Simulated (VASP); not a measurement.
# ZnNi (Pm-3m) in VASP: notebook

Runs on ZnNi. Level: r2SCAN. Tasks: single point.

All numbers are computed with VASP 6.6.1; they aren't measurements. Logs are shortened: lines on timing, memory, paths and dates and some standing lists are left out, and cuts for length are marked.

## (1) The structure

Symmetry: Pm-3m, No. 221, cubic system. The conventional cell has a = 2.908 Å, b = 2.908 Å, c = 2.908 Å, α = 90.00°, β = 90.00°, γ = 90.00°. Around Zn (site symmetry m-3m) lie 8 Ni at 2.52 Å. Around Ni (site symmetry m-3m) lie 8 Zn at 2.52 Å.

## (2) Single point, r2SCAN, collinear spin, twin_end start

POSCAR reads:

```
ZnNi
1.0
    2.9083000000      0.0000000000      0.0000000000
    0.0000000000      2.9083000000      0.0000000000
    0.0000000000      0.0000000000      2.9083000000
Zn Ni
1 1
Direct
    0.5000000000      0.5000000000      0.5000000000
    0.0000000000      0.0000000000      0.0000000000
```

INCAR.step1 reads:

```
PREC = Accurate
ENCUT = 520
ISMEAR = -1
SIGMA = 0.1
LREAL = False
LASPH = True
NELM = 150
ISPIN = 2
MAGMOM = 0.11 1.24
NUPDOWN = 1.4
LMAXMIX = 4
NBANDS = 22
GGA = PE
ALGO = Normal
EDIFF = 1E-4
LWAVE = True
LCHARG = False
```

INCAR.step2 reads:

```
PREC = Accurate
ENCUT = 520
EDIFF = 1E-6
ISMEAR = -1
SIGMA = 0.1
LREAL = False
LASPH = True
NELM = 150
ALGO = Normal
ISIF = 2
LWAVE = False
LCHARG = False
ISPIN = 2
MAGMOM = 0.11 1.24
LORBIT = 11
NUPDOWN = 1.4
LMAXMIX = 4
METAGGA = R2SCAN
LMIXTAU = True
NBANDS = 22
ISTART = 1
```

KPOINTS reads:

```
regular mesh
0
Gamma
  11 11 11
```

Potentials or basis: VASP PAW PBE potentials, release 64 (Zn, Ni).

Started as:

```
cat potpaw_PBE.64/Zn/POTCAR potpaw_PBE.64/Ni/POTCAR > POTCAR
cp INCAR.step1 INCAR
mpirun -np 1 vasp_std > vasp.out
cp INCAR.step2 INCAR
mpirun -np 1 vasp_std > vasp.out
```

OUTCAR:

```text
PREC = Accurate
   ENCUT = 520
   EDIFF = 1E-6
   ISMEAR = -1
   LREAL = False
   LASPH = True
   NELM = 150
   ISIF = 2
   ISPIN = 2
   LORBIT = 11
   NUPDOWN = 1.4
   METAGGA = R2SCAN
   ISTART = 1

 ion  position               nearest neighbor table
   1  0.500  0.500  0.500-   2 2.52   2 2.52   2 2.52   2 2.52   2 2.52   2 2.52   2 2.52   2 2.52

   2  0.000  0.000  0.000-   1 2.52   1 2.52   1 2.52   1 2.52   1 2.52   1 2.52   1 2.52   1 2.52

  LATTYP: Found a simple cubic cell.
 ALAT       =     2.9083000000

  Lattice vectors:

 A1 = (   2.9083000000,   0.0000000000,   0.0000000000)
 A2 = (   0.0000000000,   2.9083000000,   0.0000000000)
 A3 = (   0.0000000000,   0.0000000000,   2.9083000000)

Analysis of symmetry for initial positions (statically):
=====================================================================
 Subroutine PRICEL returns:
 Original cell was already a primitive cell.

 Routine SETGRP: Setting up the symmetry group for a
 simple cubic supercell.

 Subroutine GETGRP returns: Found 48 space group operations
 (whereof 48 operations were pure point group operations)
 out of a pool of 48 trial point group operations.

The static configuration has the point symmetry O_h .

Analysis of symmetry for dynamics (positions and initial velocities):
=====================================================================
 Subroutine PRICEL returns:
 Original cell was already a primitive cell.

 Routine SETGRP: Setting up the symmetry group for a
 simple cubic supercell.

 Subroutine GETGRP returns: Found 48 space group operations
 (whereof 48 operations were pure point group operations)
 out of a pool of 48 trial point group operations.

The dynamic configuration has the point symmetry O_h .

Analysis of structural, dynamic, and magnetic symmetry:
=====================================================================
 Subroutine PRICEL returns:
 Original cell was already a primitive cell.

 Routine SETGRP: Setting up the symmetry group for a
 simple cubic supercell.

 Subroutine GETGRP returns: Found 48 space group operations
 (whereof 48 operations were pure point group operations)
 out of a pool of 48 trial point group operations.

The overall configuration has the point symmetry O_h .

 Subroutine INISYM returns: Found 48 space group operations
 (whereof 48 operations are pure point group operations),
 and found     1 'primitive' translations

----------------------------------------------------------------------------------------

                                     Primitive cell

  volume of cell :      24.5990

  direct lattice vectors                    reciprocal lattice vectors
     2.908300000  0.000000000  0.000000000     0.343843482  0.000000000  0.000000000
     0.000000000  2.908300000  0.000000000     0.000000000  0.343843482  0.000000000
     0.000000000  0.000000000  2.908300000     0.000000000  0.000000000  0.343843482

  length of vectors
     2.908300000  2.908300000  2.908300000     0.343843482  0.343843482  0.343843482

  position of ions in fractional coordinates (direct lattice)
     0.500000000  0.500000000  0.500000000
     0.000000000  0.000000000  0.000000000

  ion indices of the primitive-cell ions
   primitive index   ion index
                 1           1
                 2           2

----------------------------------------------------------------------------------------

 KPOINTS: regular mesh

Automatic generation of k-mesh.
 Grid dimensions read from file:
 generate k-points for:   11   11   11

 Generating k-lattice:

  Cartesian coordinates                     Fractional coordinates (reciprocal lattice)
     0.031258498  0.000000000  0.000000000     0.090909091  0.000000000  0.000000000
     0.000000000  0.031258498  0.000000000     0.000000000  0.090909091  0.000000000
     0.000000000  0.000000000  0.031258498     0.000000000  0.000000000  0.090909091

  Length of vectors
     0.031258498  0.031258498  0.031258498

  Shift w.r.t. Gamma in fractional coordinates (k-lattice)
     0.000000000  0.000000000  0.000000000

 Subroutine IBZKPT returns following result:
 ===========================================

 Found     56 irreducible k-points:

 Following reciprocal coordinates:
            Coordinates               Weight
  0.000000  0.000000  0.000000      1.000000
  0.090909  0.000000  0.000000      6.000000
  0.181818  0.000000  0.000000      6.000000
  0.272727  0.000000  0.000000      6.000000
  0.363636  0.000000  0.000000      6.000000
  0.454545  0.000000  0.000000      6.000000
[... 16 lines left out ...]
  0.181818  0.090909  0.090909     24.000000
  0.272727  0.090909  0.090909     24.000000
 [... further k-points ...]
   k-points           NKPTS =     56   k-points in BZ     NKDIM =     56   number of bands    NBANDS=     22
   number of dos      NEDOS =    301   number of ions     NIONS =      2
   total plane-waves  NPLWV =  13824
   dimension x,y,z NGX =    24 NGY =   24 NGZ =   24
   dimension x,y,z NGXF=    48 NGYF=   48 NGZF=   48
   ions per type =               1   1
   NGX,Y,Z   is equivalent  to a cutoff of  13.72, 13.72, 13.72 a.u.
   NGXF,Y,Z  is equivalent  to a cutoff of  27.44, 27.44, 27.44 a.u.
 SYSTEM =  unknown system
   PREC   = accura    normal or accurate (medium, high low for compatibility)
   ISTART =      1    job   : 0-new  1-cont  2-samecut
   ICHARG =      0    charge: 1-file 2-atom 10-const
   ISPIN  =      2    spin polarized calculation?
   LNONCOLLINEAR =      F non collinear calculations
   LSORBIT =      F    spin-orbit coupling
   LASPH  =      T    aspherical Exc in radial PAW
   ENCUT  =  520.0 eV  38.22 Ry    6.18 a.u.   5.41  5.41  5.41*2*pi/ulx,y,z
   NELM   =    150;   NELMIN=  2; NELMDL=  0     # of ELM steps
   EDIFF  = 0.1E-05   stopping-criterion for ELM
   LREAL  =      F    real-space projection
   EDIFFG = 0.1E-04   stopping-criterion for IOM
   NSW    =      0    number of steps for IOM
   IBRION =     -1    ionic relax: 0-MD 1-quasi-New 2-CG
   NFREE  =      0    steps in history (QN), initial steepest desc. (CG)
   ISIF   =      2    stress and relaxation
   ISYM   =      2    0-nonsym 1-usesym 2-fastsym
   POTIM  = 0.5000    time-step for ionic-motion
   TEBEG  =    0.0;   TEEND  =   0.0 temperature during run
   PSTRESS=    0.0 pullay stress
   NELECT =      22.0000    total number of electrons
   NUPDOWN=       1.4000    fix difference up-down
   EMIN   =  10.00;   EMAX   =-10.00  energy-range for DOS
   EFERMI =   0.00;   METHOD = LEGACY
   ISMEAR =    -1;   SIGMA  =   0.10  broadening in eV -4-tet -1-fermi 0-gaus
   EFERMI_NEDOS =   21; number of points for ismear=-14 and -15
   IALGO  =     38    algorithm
   IMIX   =      4    mixing-type and parameters
     AMIX     =   0.40;   BMIX     =  1.00
     AMIX_MAG =   1.60;   BMIX_MAG =  1.00
  volume/ion in A,a.u.               =      12.30        83.00
  Fermi-wavevector in a.u.,A,eV,Ry     =   1.577284  2.980634 33.848905  2.487824
  Thomas-Fermi vector in A             =   2.677989
   LORBIT       =     11    0 simple, 1 ext, 2 COOP (PROOUT), +10 PAW based schemes
   METAGGA = R2SCAN    functional components
   LHFCALC =     F    Hartree Fock is set to
   AEXX    =    0.0000 exact exchange contribution
   IVDW    =     0    specifies the selected vdW correction
   LEPSILON=     F    determine dielectric tensor
   LRPA    =     F    only Hartree local field effects (RPA)
 spin polarized calculation
  energy-cutoff  :      520.00
  volume of cell :       24.60
 maximum number of plane-waves:       691
 NGX is ok and might be reduce to    24
   NGX = 11   NGY = 11   NGZ = 11

 number of electron      21.9999997 magnetization       1.4000004

 Free energy of the ion-electron system (eV)
  ---------------------------------------------------
  ext. energy  EPLUGINS =         0.00000000
  ---------------------------------------------------
  free energy    TOTEN  =       -20.62723889 eV

  energy without entropy =      -20.57888337  energy(sigma->0) =      -20.60306113

 E-fermi :   4.8629     XC(G=0): -13.7996

 val. band max:        7.4136236819   @ k =   0.2727   0.2727   0.0000
 cond. band min:       4.8712376952   @ k =   0.3636   0.2727   0.1818
 fundamental gap:     -2.5423859868
 Fermi energy:         7.4623520292

 spin component 1

 k-point     1 :       0.0000    0.0000    0.0000
  band No.  band energies     occupation
      1      -4.8257      1.00000
      2      -2.0041      1.00000
      3      -2.0041      1.00000
      4      -1.1683      1.00000
      5      -1.1683      1.00000
      6      -1.1683      1.00000
[... 14 lines left out ...]
     21      33.5682      0.00000
     22      33.5682      0.00000
[... 552 lines left out ...]
  band No.  band energies     occupation
      1      -3.1673      1.00000
      2      -1.7836      1.00000
      3      -1.6575      1.00000
      4      -1.3056      1.00000
      5      -1.2583      1.00000
      6      -1.1480      1.00000
[... 14 lines left out ...]
     21      28.3220      0.00000
     22      30.8498      0.00000

 [... further k-points ...]

 spin component 2

 k-point     1 :       0.0000    0.0000    0.0000
  band No.  band energies     occupation
      1      -4.3867      1.00000
      2      -1.8599      1.00000
      3      -1.8599      1.00000
      4      -1.0848      1.00000
      5      -1.0848      1.00000
      6      -1.0848      1.00000
[... 14 lines left out ...]
     21      33.9827      0.00000
     22      33.9827      0.00000
[... 552 lines left out ...]
  band No.  band energies     occupation
      1      -2.7504      1.00000
      2      -1.6816      1.00000
      3      -1.5246      1.00000
      4      -1.2203      1.00000
      5      -1.1633      1.00000
      6      -1.0692      1.00000
[... 14 lines left out ...]
     21      28.7517      0.00000
     22      31.2691      0.00000

 [... further k-points ...]

------------------------ aborting loop because EDIFF is reached ----------------------------------------

  FORCE on cell =-STRESS in cart. coord.  units (eV):
  Direction    XX          YY          ZZ          XY          YZ          ZX
  --------------------------------------------------------------------------------------
  -------------------------------------------------------------------------------------
  Total       -0.0883524     -0.0883524     -0.0883524      0.0000000     -0.0000000      0.0000000
  in kB       -5.7545495     -5.7545495     -5.7545495      0.0000000     -0.0000000      0.0000000
  external PRESSURE =      -5.7545495 kB  Pullay stress =       0.0000000 kB

 VOLUME and BASIS-vectors are now :
 -----------------------------------------------------------------------------
  energy-cutoff  :      520.00
  volume of cell :       24.60
      direct lattice vectors                 reciprocal lattice vectors
     2.908300000  0.000000000  0.000000000     0.343843482  0.000000000  0.000000000
     0.000000000  2.908300000  0.000000000     0.000000000  0.343843482  0.000000000
     0.000000000  0.000000000  2.908300000     0.000000000  0.000000000  0.343843482

 POSITION                                       TOTAL-FORCE (eV/Angst)
 -----------------------------------------------------------------------------------
      1.45415      1.45415      1.45415         0.000000      0.000000      0.000000
      0.00000      0.00000      0.00000         0.000000      0.000000      0.000000
 -----------------------------------------------------------------------------------
    total drift:                                0.000000      0.000000     -0.000000

  FREE ENERGIE OF THE ION-ELECTRON SYSTEM (eV)
  ---------------------------------------------------
  free  energy   TOTEN  =       -20.6272388860 eV

  energy  without entropy=      -20.5788833657  energy(sigma->0) =      -20.60306113

 total charge

# of ion       s       p       d       tot
------------------------------------------
    1        0.591   0.576   9.752  10.919
    2        0.451   0.474   8.281   9.207
--------------------------------------------------
tot          1.042   1.051  18.033  20.126

 magnetization (x)

# of ion       s       p       d       tot
------------------------------------------
    1        0.016   0.083   0.025   0.124
    2        0.043   0.092   1.004   1.139
--------------------------------------------------
tot          0.060   0.175   1.029   1.263
```

Run time: 2.2 min. Hardware: 1 thread of Intel Xeon Platinum 8259CL at 2.50GHz (Skylake/Cascade Lake), shared host; peak memory 0.19 GiB.

Results:

- Free energy: -20.6272 eV
- Pressure: -0.6 GPa
- Net moment: 1.40 μB per cell
- Site moments: Zn +0.12; Ni +1.14 μB
- Valence electrons inside the program's atomic spheres: Zn 10.92; Ni 9.21

Caveat: the PAW data sets were made with another functional, which shifts forces and pressure a little; the total moment is fixed, so each spin has its own Fermi level.

## (3) Single point, r2SCAN, collinear spin, twin_end start

POSCAR is that of step 2.

INCAR.step1 reads:

```
  ALGO = Normal
  EDIFF = 1E-4
  ENCUT = 520
  GGA = PE
  ISMEAR = -1
  ISPIN = 2
  LASPH = True
  LCHARG = False
  LMAXMIX = 4
  LREAL = False
  LWAVE = True
  MAGMOM = 0.17 1.47
  NBANDS = 22
  NELM = 150
  NUPDOWN = 1.8
  PREC = Accurate
  SIGMA = 0.1
```

INCAR.step2 reads:

```
  ALGO = Normal
  EDIFF = 1E-6
  ENCUT = 520
  ISIF = 2
  ISMEAR = -1
  ISPIN = 2
  ISTART = 1
  LASPH = True
  LCHARG = False
  LMAXMIX = 4
  LMIXTAU = True
  LORBIT = 11
  LREAL = False
  LWAVE = False
  MAGMOM = 0.17 1.47
  METAGGA = R2SCAN
  NBANDS = 22
  NELM = 150
  NUPDOWN = 1.8
  PREC = Accurate
  SIGMA = 0.1
```

KPOINTS reads:

```
k-points
0
Gamma
  11 11 11
```

Potentials or basis: VASP PAW PBE potentials, release 64 (Zn, Ni).

Started as:

```
cat potpaw_PBE.64/Zn/POTCAR potpaw_PBE.64/Ni/POTCAR > POTCAR
cp INCAR.step1 INCAR
mpirun -np 1 vasp_std > vasp.out
cp INCAR.step2 INCAR
mpirun -np 1 vasp_std > vasp.out
```

It took 2.1 min on 1 thread of Intel Xeon Platinum 8259CL at 2.50GHz (Skylake/Cascade Lake), shared host; peak memory 0.19 GiB.

It converged, with:

- Free energy: -19.9957 eV
- Pressure: 4.4 GPa
- Net moment: 1.80 μB per cell
- Site moments: Zn +0.20; Ni +1.37 μB
- Valence electrons inside the program's atomic spheres: Zn 10.94; Ni 9.17

Caveat: the PAW data sets were made with another functional, which shifts forces and pressure a little; the total moment is fixed, so each spin has its own Fermi level.
